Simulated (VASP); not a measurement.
# TaO3 (Pm-3m) in VASP: further runs

The runs below take TaO3 through single point, relaxation of cell and atoms, with r2SCAN.

Everything below comes from runs of VASP 6.6.1. Logs are shortened: lines on timing, memory, paths and dates and some standing lists are left out, and cuts for length are marked.

## 1. The cell of the first run

The structure is cubic, space group Pm-3m (No. 221). The conventional cell has a = 3.928 Å, b = 3.928 Å, c = 3.928 Å, α = 90.00°, β = 90.00°, γ = 90.00°. Ta (site symmetry m-3m) has 6 O at 1.96 Å within 2.6 Å. O (site symmetry 4/mmm) has 2 Ta at 1.96 Å within 2.6 Å.

## 2. Single point, r2SCAN, collinear spin, ferromagnetic start

POSCAR

```
TaO3
1.0
    3.9278645657      0.0000000000      0.0000000000
    0.0000000000      3.9278645657      0.0000000000
    0.0000000000      0.0000000000      3.9278645657
Ta O
1 3
Direct
    0.5000000000      0.5000000000      0.5000000000
    0.0000000000      0.5000000000      0.5000000000
    0.5000000000      0.5000000000      0.0000000000
    0.5000000000      0.0000000000      0.5000000000
```

INCAR.step1

```
ALGO = Normal ; EDIFF = 1E-5
ENCUT = 660 ; GGA = PE
GGA_COMPAT = F ; ISMEAR = 0
ISPIN = 2 ; LASPH = T
LCHARG = F ; LMAXMIX = 4
LREAL = F ; LWAVE = T
MAGMOM = 0 0.39 0.39 0.39 ; NBANDS = 26
NELM = 200 ; PREC = Accurate
SIGMA = 0.1
```

INCAR.step2

```
ALGO = Normal ; EDIFF = 1E-6
ENCUT = 660 ; GGA_COMPAT = F
ISIF = 2 ; ISMEAR = 0
ISPIN = 2 ; ISTART = 1
LASPH = T ; LCHARG = F
LMAXMIX = 4 ; LMIXTAU = T
LORBIT = 11 ; LREAL = F
LWAVE = F ; MAGMOM = 0 0.39 0.39 0.39
METAGGA = R2SCAN ; NBANDS = 26
NELM = 200 ; PREC = Accurate
SIGMA = 0.1
```

KPOINTS

```
k-points
0
Gamma
  6 6 6
```

Potentials or basis: VASP PAW PBE potentials, release 64 (Ta_pv, O).

Run with:

```bash
> cat potpaw_PBE.64/Ta_pv/POTCAR potpaw_PBE.64/O/POTCAR > POTCAR
> cp INCAR.step1 INCAR
> mpirun -np 1 vasp_std > vasp.out
> cp INCAR.step2 INCAR
> mpirun -np 1 vasp_std > vasp.out
```

OUTCAR:

```text
EDIFF = 1E-6
   ENCUT = 660
   ISIF = 2
   ISMEAR = 0
   ISPIN = 2
   ISTART = 1
   LASPH = T
   LORBIT = 11
   LREAL = F
   METAGGA = R2SCAN
   NELM = 200
   PREC = Accurate

 ion  position               nearest neighbor table
   1  0.500  0.500  0.500-   2 1.96   3 1.96   4 1.96   3 1.96   4 1.96   2 1.96
   2  0.000  0.500  0.500-   1 1.96   1 1.96
   3  0.500  0.500  0.000-   1 1.96   1 1.96
   4  0.500  0.000  0.500-   1 1.96   1 1.96

  LATTYP: Found a simple cubic cell.
 ALAT       =     3.9278645657

  Lattice vectors:

 A1 = (   3.9278645657,   0.0000000000,   0.0000000000)
 A2 = (   0.0000000000,   3.9278645657,   0.0000000000)
 A3 = (   0.0000000000,   0.0000000000,   3.9278645657)

Analysis of symmetry for initial positions (statically):
=====================================================================
 Subroutine PRICEL returns:
 Original cell was already a primitive cell.

 Routine SETGRP: Setting up the symmetry group for a
 simple cubic supercell.

 Subroutine GETGRP returns: Found 48 space group operations
 (whereof 48 operations were pure point group operations)
 out of a pool of 48 trial point group operations.

The static configuration has the point symmetry O_h .

Analysis of symmetry for dynamics (positions and initial velocities):
=====================================================================
 Subroutine PRICEL returns:
 Original cell was already a primitive cell.

 Routine SETGRP: Setting up the symmetry group for a
 simple cubic supercell.

 Subroutine GETGRP returns: Found 48 space group operations
 (whereof 48 operations were pure point group operations)
 out of a pool of 48 trial point group operations.

The dynamic configuration has the point symmetry O_h .

Analysis of structural, dynamic, and magnetic symmetry:
=====================================================================
 Subroutine PRICEL returns:
 Original cell was already a primitive cell.

 Routine SETGRP: Setting up the symmetry group for a
 simple cubic supercell.

 Subroutine GETGRP returns: Found 48 space group operations
 (whereof 48 operations were pure point group operations)
 out of a pool of 48 trial point group operations.

The overall configuration has the point symmetry O_h .

 Subroutine INISYM returns: Found 48 space group operations
 (whereof 48 operations are pure point group operations),
 and found     1 'primitive' translations

----------------------------------------------------------------------------------------

                                     Primitive cell

  volume of cell :      60.5996

  direct lattice vectors                    reciprocal lattice vectors
     3.927864566  0.000000000  0.000000000     0.254591263  0.000000000  0.000000000
     0.000000000  3.927864566  0.000000000     0.000000000  0.254591263  0.000000000
     0.000000000  0.000000000  3.927864566     0.000000000  0.000000000  0.254591263

  length of vectors
     3.927864566  3.927864566  3.927864566     0.254591263  0.254591263  0.254591263

  position of ions in fractional coordinates (direct lattice)
     0.500000000  0.500000000  0.500000000
     0.000000000  0.500000000  0.500000000
     0.500000000  0.500000000  0.000000000
     0.500000000  0.000000000  0.500000000

  ion indices of the primitive-cell ions
   primitive index   ion index
                 1           1
                 2           2
                 3           3
                 4           4

----------------------------------------------------------------------------------------

 KPOINTS: k-points

Automatic generation of k-mesh.
 Grid dimensions read from file:
 generate k-points for:    6    6    6

 Generating k-lattice:

  Cartesian coordinates                     Fractional coordinates (reciprocal lattice)
     0.042431877  0.000000000  0.000000000     0.166666667  0.000000000  0.000000000
     0.000000000  0.042431877  0.000000000     0.000000000  0.166666667  0.000000000
     0.000000000  0.000000000  0.042431877     0.000000000  0.000000000  0.166666667

  Length of vectors
     0.042431877  0.042431877  0.042431877

  Shift w.r.t. Gamma in fractional coordinates (k-lattice)
     0.000000000  0.000000000  0.000000000

 Subroutine IBZKPT returns following result:
 ===========================================

 Found     20 irreducible k-points:

 Following reciprocal coordinates:
            Coordinates               Weight
  0.000000  0.000000  0.000000      1.000000
  0.166667  0.000000  0.000000      6.000000
  0.333333  0.000000  0.000000      6.000000
  0.500000  0.000000  0.000000      3.000000
  0.166667  0.166667  0.000000     12.000000
  0.333333  0.166667  0.000000     24.000000
[... 12 lines left out ...]
  0.500000  0.500000  0.333333      6.000000
  0.500000  0.500000  0.500000      1.000000
   k-points           NKPTS =     20   k-points in BZ     NKDIM =     20   number of bands    NBANDS=     26
   number of dos      NEDOS =    301   number of ions     NIONS =      4
   total plane-waves  NPLWV =  46656
   dimension x,y,z NGX =    36 NGY =   36 NGZ =   36
   dimension x,y,z NGXF=    72 NGYF=   72 NGZF=   72
   ions per type =               1   3
   NGX,Y,Z   is equivalent  to a cutoff of  15.24, 15.24, 15.24 a.u.
   NGXF,Y,Z  is equivalent  to a cutoff of  30.47, 30.47, 30.47 a.u.
 SYSTEM =  unknown system
   PREC   = accura    normal or accurate (medium, high low for compatibility)
   ISTART =      1    job   : 0-new  1-cont  2-samecut
   ICHARG =      0    charge: 1-file 2-atom 10-const
   ISPIN  =      2    spin polarized calculation?
   LNONCOLLINEAR =      F non collinear calculations
   LSORBIT =      F    spin-orbit coupling
   LASPH  =      T    aspherical Exc in radial PAW
   ENCUT  =  660.0 eV  48.51 Ry    6.96 a.u.   8.23  8.23  8.23*2*pi/ulx,y,z
   NELM   =    200;   NELMIN=  2; NELMDL=  0     # of ELM steps
   EDIFF  = 0.1E-05   stopping-criterion for ELM
   LREAL  =      F    real-space projection
   EDIFFG = 0.1E-04   stopping-criterion for IOM
   NSW    =      0    number of steps for IOM
   IBRION =     -1    ionic relax: 0-MD 1-quasi-New 2-CG
   NFREE  =      0    steps in history (QN), initial steepest desc. (CG)
   ISIF   =      2    stress and relaxation
   ISYM   =      2    0-nonsym 1-usesym 2-fastsym
   POTIM  = 0.5000    time-step for ionic-motion
   TEBEG  =    0.0;   TEEND  =   0.0 temperature during run
   PSTRESS=    0.0 pullay stress
   NELECT =      29.0000    total number of electrons
   NUPDOWN=      -1.0000    fix difference up-down
   EMIN   =  10.00;   EMAX   =-10.00  energy-range for DOS
   EFERMI =   0.00;   METHOD = LEGACY
   ISMEAR =     0;   SIGMA  =   0.10  broadening in eV -4-tet -1-fermi 0-gaus
   EFERMI_NEDOS =   21; number of points for ismear=-14 and -15
   IALGO  =     38    algorithm
   IMIX   =      4    mixing-type and parameters
     AMIX     =   0.40;   BMIX     =  1.00
     AMIX_MAG =   1.60;   BMIX_MAG =  1.00
  volume/ion in A,a.u.               =      15.15       102.24
  Fermi-wavevector in a.u.,A,eV,Ry     =   1.280514  2.419821 22.309691  1.639716
  Thomas-Fermi vector in A             =   2.412937
   LORBIT       =     11    0 simple, 1 ext, 2 COOP (PROOUT), +10 PAW based schemes
   METAGGA = R2SCAN    functional components
   LHFCALC =     F    Hartree Fock is set to
   AEXX    =    0.0000 exact exchange contribution
   IVDW    =     0    specifies the selected vdW correction
   LEPSILON=     F    determine dielectric tensor
   LRPA    =     F    only Hartree local field effects (RPA)
 spin polarized calculation
 Gauss-broadening in eV      SIGMA  =   0.10
  energy-cutoff  :      660.00
  volume of cell :       60.60
 maximum number of plane-waves:      2360
 NGX is ok and might be reduce to    36
   NGX = 17   NGY = 17   NGZ = 17

 number of electron      29.0000006 magnetization       0.9999381

 Free energy of the ion-electron system (eV)
  ---------------------------------------------------
  ext. energy  EPLUGINS =         0.00000000
  ---------------------------------------------------
  free energy    TOTEN  =       -76.13619447 eV

  energy without entropy =      -76.12551052  energy(sigma->0) =      -76.13085249

 E-fermi :  -1.0998     XC(G=0):  -9.8392

 val. band max:       -1.1229800514   @ k =   0.3333   0.1667   0.0000
 cond. band min:      -1.0876610939   @ k =   0.1667   0.1667   0.1667
 fundamental gap:      0.0353189575
 Fermi energy:        -1.0998255926

 spin component 1

 k-point     1 :       0.0000    0.0000    0.0000
  band No.  band energies     occupation
      1     -35.8480      1.00000
      2     -35.8479      1.00000
      3     -35.8479      1.00000
      4     -19.9812      1.00000
      5     -19.3426      1.00000
      6     -19.3426      1.00000
[... 18 lines left out ...]
     25      14.4914      0.00000
     26      16.1362      0.00000
[... 527 lines left out ...]
      3     -35.9677      1.00000
      4     -18.2274      1.00000
      5     -18.2274      1.00000
      6     -18.2273      1.00000
[... 18 lines left out ...]
     25      13.8157      0.00000
     26      14.2756      0.00000
 Fermi energy:        -1.0998255926

 spin component 2

 k-point     1 :       0.0000    0.0000    0.0000
  band No.  band energies     occupation
      1     -35.9515      1.00000
      2     -35.9515      1.00000
      3     -35.9515      1.00000
      4     -19.2867      1.00000
      5     -18.6031      1.00000
      6     -18.6031      1.00000
[... 18 lines left out ...]
     25      14.4997      0.00000
     26      16.3883      0.00000
[... 528 lines left out ...]
      4     -17.4402      1.00000
      5     -17.4402      1.00000
      6     -17.4402      1.00000
[... 18 lines left out ...]
     25      14.5368      0.00000
     26      14.5368      0.00000

------------------------ aborting loop because EDIFF is reached ----------------------------------------

  FORCE on cell =-STRESS in cart. coord.  units (eV):
  Direction    XX          YY          ZZ          XY          YZ          ZX
  --------------------------------------------------------------------------------------
  -------------------------------------------------------------------------------------
  Total        0.2110721      0.2110721      0.2110721      0.0000000      0.0000000     -0.0000000
  in kB        5.5804849      5.5804849      5.5804849      0.0000000      0.0000000     -0.0000000
  external PRESSURE =       5.5804849 kB  Pullay stress =       0.0000000 kB

 VOLUME and BASIS-vectors are now :
 -----------------------------------------------------------------------------
  energy-cutoff  :      660.00
  volume of cell :       60.60
      direct lattice vectors                 reciprocal lattice vectors
     3.927864566  0.000000000  0.000000000     0.254591263  0.000000000  0.000000000
     0.000000000  3.927864566  0.000000000     0.000000000  0.254591263  0.000000000
     0.000000000  0.000000000  3.927864566     0.000000000  0.000000000  0.254591263

 POSITION                                       TOTAL-FORCE (eV/Angst)
 -----------------------------------------------------------------------------------
      1.96393      1.96393      1.96393         0.000000      0.000000      0.000000
      0.00000      1.96393      1.96393         0.000000      0.000000      0.000000
      1.96393      1.96393      0.00000         0.000000      0.000000      0.000000
      1.96393      0.00000      1.96393         0.000000      0.000000      0.000000
 -----------------------------------------------------------------------------------
    total drift:                                0.000000      0.000000      0.000000

  FREE ENERGIE OF THE ION-ELECTRON SYSTEM (eV)
  ---------------------------------------------------
  free  energy   TOTEN  =       -76.1361944653 eV

  energy  without entropy=      -76.1255105165  energy(sigma->0) =      -76.13085249

 total charge

# of ion       s       p       d       tot
------------------------------------------
    1        0.370   6.383   2.038   8.791
    2        1.580   3.466   0.000   5.045
    3        1.580   3.466   0.000   5.045
    4        1.580   3.466   0.000   5.045
--------------------------------------------------
tot          5.109  16.780   2.038  23.926

 magnetization (x)

# of ion       s       p       d       tot
------------------------------------------
    1       -0.006  -0.009  -0.124  -0.140
    2        0.006   0.327   0.000   0.333
    3        0.006   0.327   0.000   0.333
    4        0.006   0.327   0.000   0.333
--------------------------------------------------
tot          0.012   0.973  -0.124   0.860
```

Wall time 3 min (1 thread of Intel Xeon Platinum 8559C (Emerald Rapids), shared host); peak memory 0.29 GiB.

Results:

```yaml
Free_energy: -76.1362 eV
Pressure: 0.6 GPa
Band_gap_on_the_k_mesh: zero (filled and empty bands overlap)
Net_moment: 1.00 μB per cell
Site_moments: Ta -0.14; O +0.33 μB
Valence_electrons_inside_the_program's_atomic_spheres: Ta 8.79; O 5.04
```

Caveat: the PAW data sets were made with another functional, which shifts forces and pressure a little; spin-orbit coupling is left out, which moves the levels of the heavy elements.

(Continued in part 2 of 2.)
